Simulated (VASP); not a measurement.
# ZrHg (P4/mmm) in VASP: single point with r2SCAN

Aim: the single point of ZrHg with r2SCAN.

Program: VASP 6.6.1. These are calculated values, not measurements. Logs are shortened: lines on timing, memory, paths and dates and some standing lists are left out, and cuts for length are marked.

### 1 The cell of the first run

Symmetry: P4/mmm, No. 123, tetragonal system. The conventional cell has a = 3.147 Å, b = 3.147 Å, c = 4.170 Å, α = 90.00°, β = 90.00°, γ = 90.00°. Within 4.0 Å of Zr (site symmetry 4/mmm) lie 8 Hg at 3.05 Å and 4 Zr at 3.15 Å. Within 4.0 Å of Hg (site symmetry 4/mmm) lie 8 Zr at 3.05 Å and 4 Hg at 3.15 Å.

### 2 Single point, r2SCAN

Input file POSCAR:

```
ZrHg
1.0
    3.1470000000      0.0000000000      0.0000000000
    0.0000000000      3.1470000000      0.0000000000
    0.0000000000      0.0000000000      4.1700000000
Zr Hg
1 1
Direct
    0.5000000000      0.5000000000      0.5000000000
    0.0000000000      0.0000000000      0.0000000000
```

Input file INCAR.step1:

```
SYSTEM = ZrHg
PREC = Accurate ; ENCUT = 520
ISMEAR = 0 ; SIGMA = 0.15
LREAL = .False. ; LASPH = .True.
NELM = 60 ; NBANDS = 19
GGA = PE ; ALGO = Normal
EDIFF = 1E-4 ; LWAVE = .True.
LCHARG = .False.
```

Input file INCAR.step2:

```
SYSTEM = ZrHg
PREC = Accurate ; ENCUT = 520
EDIFF = 1E-7 ; ISMEAR = 0
SIGMA = 0.15 ; LREAL = .False.
LASPH = .True. ; NELM = 60
ALGO = Normal ; ISIF = 2
LWAVE = .False. ; LCHARG = .False.
METAGGA = R2SCAN ; LMIXTAU = .True.
NBANDS = 19 ; ISTART = 1
```

Input file KPOINTS:

```
regular mesh
0
Gamma
  16 16 12
  0 0 0
```

Potentials or basis: VASP PAW PBE potentials, release 64 (Zr_sv, Hg).

Run with:

```console
$ cat potpaw_PBE.64/Zr_sv/POTCAR potpaw_PBE.64/Hg/POTCAR > POTCAR
$ cp INCAR.step1 INCAR
$ mpirun -np 1 vasp_std > vasp.out
$ cp INCAR.step2 INCAR
$ mpirun -np 1 vasp_std > vasp.out
```

OUTCAR:

```text
SYSTEM = ZrHg
   PREC = Accurate
   ENCUT = 520
   EDIFF = 1E-7
   ISMEAR = 0
   LREAL = .False.
   LASPH = .True.
   NELM = 60
   ISIF = 2
   METAGGA = R2SCAN
   ISTART = 1

 ion  position               nearest neighbor table
   1  0.500  0.500  0.500-   2 3.05   2 3.05   2 3.05   2 3.05   2 3.05   2 3.05   2 3.05   2 3.05

   2  0.000  0.000  0.000-   1 3.05   1 3.05   1 3.05   1 3.05   1 3.05   1 3.05   1 3.05   1 3.05

  LATTYP: Found a simple tetragonal cell.
 ALAT       =     3.1470000000
 C/A-ratio  =     1.3250714967

  Lattice vectors:

 A1 = (   3.1470000000,   0.0000000000,   0.0000000000)
 A2 = (   0.0000000000,   3.1470000000,   0.0000000000)
 A3 = (   0.0000000000,   0.0000000000,   4.1700000000)

Analysis of symmetry for initial positions (statically):
=====================================================================
 Subroutine PRICEL returns:
 Original cell was already a primitive cell.

 Routine SETGRP: Setting up the symmetry group for a
 simple tetragonal supercell.

 Subroutine GETGRP returns: Found 16 space group operations
 (whereof 16 operations were pure point group operations)
 out of a pool of 16 trial point group operations.

The static configuration has the point symmetry D_4h.

Analysis of symmetry for dynamics (positions and initial velocities):
=====================================================================
 Subroutine PRICEL returns:
 Original cell was already a primitive cell.

 Routine SETGRP: Setting up the symmetry group for a
 simple tetragonal supercell.

 Subroutine GETGRP returns: Found 16 space group operations
 (whereof 16 operations were pure point group operations)
 out of a pool of 16 trial point group operations.

The dynamic configuration has the point symmetry D_4h.

 Subroutine INISYM returns: Found 16 space group operations
 (whereof 16 operations are pure point group operations),
 and found     1 'primitive' translations

----------------------------------------------------------------------------------------

                                     Primitive cell

  volume of cell :      41.2980

  direct lattice vectors                    reciprocal lattice vectors
     3.147000000  0.000000000  0.000000000     0.317762949  0.000000000  0.000000000
     0.000000000  3.147000000  0.000000000     0.000000000  0.317762949  0.000000000
     0.000000000  0.000000000  4.170000000     0.000000000  0.000000000  0.239808153

  length of vectors
     3.147000000  3.147000000  4.170000000     0.317762949  0.317762949  0.239808153

  position of ions in fractional coordinates (direct lattice)
     0.500000000  0.500000000  0.500000000
     0.000000000  0.000000000  0.000000000

  ion indices of the primitive-cell ions
   primitive index   ion index
                 1           1
                 2           2

----------------------------------------------------------------------------------------

 KPOINTS: regular mesh

Automatic generation of k-mesh.
 Grid dimensions read from file:
 generate k-points for:   16   16   12

 Generating k-lattice:

  Cartesian coordinates                     Fractional coordinates (reciprocal lattice)
     0.019860184  0.000000000  0.000000000     0.062500000  0.000000000  0.000000000
     0.000000000  0.019860184  0.000000000     0.000000000  0.062500000  0.000000000
     0.000000000  0.000000000  0.019984013     0.000000000  0.000000000  0.083333333

  Length of vectors
     0.019860184  0.019860184  0.019984013

  Shift w.r.t. Gamma in fractional coordinates (k-lattice)
     0.000000000  0.000000000  0.000000000

 Subroutine IBZKPT returns following result:
 ===========================================

 Found    315 irreducible k-points:

 Following reciprocal coordinates:
            Coordinates               Weight
  0.000000  0.000000  0.000000      1.000000
  0.062500  0.000000  0.000000      4.000000
  0.125000  0.000000  0.000000      4.000000
  0.187500  0.000000  0.000000      4.000000
  0.250000  0.000000  0.000000      4.000000
  0.312500  0.000000  0.000000      4.000000
[... 16 lines left out ...]
  0.437500  0.125000  0.000000      8.000000
  0.500000  0.125000  0.000000      4.000000
 [... further k-points ...]
   k-points           NKPTS =    315   k-points in BZ     NKDIM =    315   number of bands    NBANDS=     19
   number of dos      NEDOS =    301   number of ions     NIONS =      2
   total plane-waves  NPLWV =  18432
   dimension x,y,z NGX =    24 NGY =   24 NGZ =   32
   dimension x,y,z NGXF=    48 NGYF=   48 NGZF=   64
   ions per type =               1   1
   NGX,Y,Z   is equivalent  to a cutoff of  12.68, 12.68, 12.76 a.u.
   NGXF,Y,Z  is equivalent  to a cutoff of  25.36, 25.36, 25.51 a.u.
 SYSTEM =  ZrHg
   PREC   = accura    normal or accurate (medium, high low for compatibility)
   ISTART =      1    job   : 0-new  1-cont  2-samecut
   ICHARG =      0    charge: 1-file 2-atom 10-const
   ISPIN  =      1    spin polarized calculation?
   LNONCOLLINEAR =      F non collinear calculations
   LSORBIT =      F    spin-orbit coupling
   LASPH  =      T    aspherical Exc in radial PAW
   ENCUT  =  520.0 eV  38.22 Ry    6.18 a.u.   5.85  5.85  7.75*2*pi/ulx,y,z
   NELM   =     60;   NELMIN=  2; NELMDL=  0     # of ELM steps
   EDIFF  = 0.1E-06   stopping-criterion for ELM
   LREAL  =      F    real-space projection
   EDIFFG = 0.1E-05   stopping-criterion for IOM
   NSW    =      0    number of steps for IOM
   IBRION =     -1    ionic relax: 0-MD 1-quasi-New 2-CG
   NFREE  =      0    steps in history (QN), initial steepest desc. (CG)
   ISIF   =      2    stress and relaxation
   ISYM   =      2    0-nonsym 1-usesym 2-fastsym
   POTIM  = 0.5000    time-step for ionic-motion
   TEBEG  =    0.0;   TEEND  =   0.0 temperature during run
   PSTRESS=    0.0 pullay stress
   NELECT =      24.0000    total number of electrons
   NUPDOWN=      -1.0000    fix difference up-down
   EMIN   =  10.00;   EMAX   =-10.00  energy-range for DOS
   EFERMI =   0.00;   METHOD = LEGACY
   ISMEAR =     0;   SIGMA  =   0.15  broadening in eV -4-tet -1-fermi 0-gaus
   EFERMI_NEDOS =   21; number of points for ismear=-14 and -15
   IALGO  =     38    algorithm
   IMIX   =      4    mixing-type and parameters
     AMIX     =   0.40;   BMIX     =  1.00
     AMIX_MAG =   1.60;   BMIX_MAG =  1.00
  volume/ion in A,a.u.               =      20.65       139.35
  Fermi-wavevector in a.u.,A,eV,Ry     =   1.366162  2.581671 25.393879  1.866397
  Thomas-Fermi vector in A             =   2.492326
   LORBIT       =      0    0 simple, 1 ext, 2 COOP (PROOUT), +10 PAW based schemes
   METAGGA = R2SCAN    functional components
   LHFCALC =     F    Hartree Fock is set to
   AEXX    =    0.0000 exact exchange contribution
   IVDW    =     0    specifies the selected vdW correction
   LEPSILON=     F    determine dielectric tensor
   LRPA    =     F    only Hartree local field effects (RPA)
 non-spin polarized calculation
 Gauss-broadening in eV      SIGMA  =   0.15
  energy-cutoff  :      520.00
  volume of cell :       41.30
 maximum number of plane-waves:      1144
 NGX is ok and might be reduce to    24
   NGX = 11   NGY = 11   NGZ = 15

 number of electron      24.0000000 magnetization

 Free energy of the ion-electron system (eV)
  ---------------------------------------------------
  ext. energy  EPLUGINS =         0.00000000
  ---------------------------------------------------
  free energy    TOTEN  =       -72.56876908 eV

  energy without entropy =      -72.54575994  energy(sigma->0) =      -72.55726451

 E-fermi :   7.2223     XC(G=0): -12.6093

 val. band max:        7.2212889071   @ k =   0.2500   0.1250   0.3333
 cond. band min:       7.2265504031   @ k =   0.4375   0.0000   0.5000
 fundamental gap:      0.0052614960
 Fermi energy:         7.2222576377

 k-point     1 :       0.0000    0.0000    0.0000
  band No.  band energies     occupation
      1     -43.4629      2.00000
      2     -20.9396      2.00000
      3     -20.4258      2.00000
      4     -20.4258      2.00000
      5      -2.1274      2.00000
      6      -1.5166      2.00000
[... 11 lines left out ...]
     18      15.4062      0.00000
     19      16.4414      0.00000

 k-point     2 :       0.0625    0.0000    0.0000
  band No.  band energies     occupation
      1     -43.4605      2.00000
      2     -20.9371      2.00000
      3     -20.4522      2.00000
      4     -20.4237      2.00000
      5      -2.0482      2.00000
      6      -1.4839      2.00000
[... 11 lines left out ...]
     18      15.6449      0.00000
     19      16.8041      0.00000

 k-point     3 :       0.1250    0.0000    0.0000
  band No.  band energies     occupation
      1     -43.4536      2.00000
      2     -20.9300      2.00000
      3     -20.5269      2.00000
      4     -20.4177      2.00000
      5      -1.8361      2.00000
      6      -1.3681      2.00000
[... 11 lines left out ...]
     18      16.2548      0.00000
     19      17.0797      0.00000

 k-point     4 :       0.1875    0.0000    0.0000
  band No.  band energies     occupation
      1     -43.4432      2.00000
      2     -20.9193      2.00000
      3     -20.6371      2.00000
      4     -20.4088      2.00000
      5      -1.6055      2.00000
      6      -1.0776      2.00000
[... 11 lines left out ...]
     18      17.0698      0.00000
     19      17.0851      0.00000

 k-point     5 :       0.2500    0.0000    0.0000
  band No.  band energies     occupation
      1     -43.4310      2.00000
      2     -20.9066      2.00000
      3     -20.7647      2.00000
      4     -20.3983      2.00000
      5      -1.4580      2.00000
      6      -0.8002      2.00000
[... 11 lines left out ...]
     18      16.8469      0.00000
     19      18.0587      0.00000
[... 334 lines left out ...]
      2     -20.8828      2.00000
      3     -20.8771      2.00000
      4     -20.4834      2.00000
      5      -1.1093      2.00000
      6      -0.7254      2.00000
[... 11 lines left out ...]
     18      15.7642      0.00000
     19      17.8717      0.00000

 k-point    22 :       0.3750    0.1250    0.0000
  band No.  band energies     occupation
      1     -43.3994      2.00000
      2     -20.9802      2.00000
      3     -20.8717      2.00000
      4     -20.4733      2.00000
      5      -1.0443      2.00000
      6      -0.8178      2.00000
[... 11 lines left out ...]
     18      16.0405      0.00000
     19      18.0205      0.00000

 k-point    23 :       0.4375    0.1250    0.0000
  band No.  band energies     occupation
      1     -43.3924      2.00000
      2     -21.0482      2.00000
      3     -20.8642      2.00000
      4     -20.4665      2.00000
      5      -0.9992      2.00000
      6      -0.8782      2.00000
[... 11 lines left out ...]
     18      17.0677      0.00000
     19      18.4017      0.00000

 k-point    24 :       0.5000    0.1250    0.0000
  band No.  band energies     occupation
      1     -43.3900      2.00000
      2     -21.0719      2.00000
      3     -20.8616      2.00000
      4     -20.4642      2.00000
      5      -0.9825      2.00000
      6      -0.8992      2.00000
[... 11 lines left out ...]
     18      18.1206      0.00000
     19      18.1828      0.00000

 [... further k-points ...]
[... 5 lines left out ...]
  --------------------------------------------------------------------------------------
  -------------------------------------------------------------------------------------
  Total        0.7954509      0.7954509      1.1490098      0.0000000     -0.0000000      0.0000000
  in kB       30.8598937     30.8598937     44.5763773      0.0000000     -0.0000000      0.0000000
  external PRESSURE =      35.4320549 kB  Pullay stress =       0.0000000 kB

 VOLUME and BASIS-vectors are now :
 -----------------------------------------------------------------------------
  energy-cutoff  :      520.00
  volume of cell :       41.30
      direct lattice vectors                 reciprocal lattice vectors
     3.147000000  0.000000000  0.000000000     0.317762949  0.000000000  0.000000000
     0.000000000  3.147000000  0.000000000     0.000000000  0.317762949  0.000000000
     0.000000000  0.000000000  4.170000000     0.000000000  0.000000000  0.239808153

 POSITION                                       TOTAL-FORCE (eV/Angst)
 -----------------------------------------------------------------------------------
      1.57350      1.57350      2.08500         0.000000      0.000000      0.000000
      0.00000      0.00000      0.00000         0.000000      0.000000      0.000000
 -----------------------------------------------------------------------------------
    total drift:                                0.000000      0.000000     -0.000000

  FREE ENERGIE OF THE ION-ELECTRON SYSTEM (eV)
  ---------------------------------------------------
  free  energy   TOTEN  =       -72.5687690814 eV

  energy  without entropy=      -72.5457599431  energy(sigma->0) =      -72.55726451
```

It took 16 min on 1 thread of Oxide Virtual Turin-like, shared host; peak memory 0.33 GiB.

What came out:

| Quantity | Value |
| --- | --- |
| Free energy | -72.5688 eV |
| Pressure | 3.5 GPa |
| Band gap on the k mesh | zero (band 12 reaches 7.99 eV, above the bottom of band 13 at 6.66 eV) |

Stress tensor (GPa, compression positive):
```
3.09 0.00 0.00
0.00 3.09 0.00
0.00 0.00 4.46
```

Caveat: the PAW data sets were made with another functional, which shifts forces and pressure a little; spin-orbit coupling is left out, which moves the levels of the heavy elements.
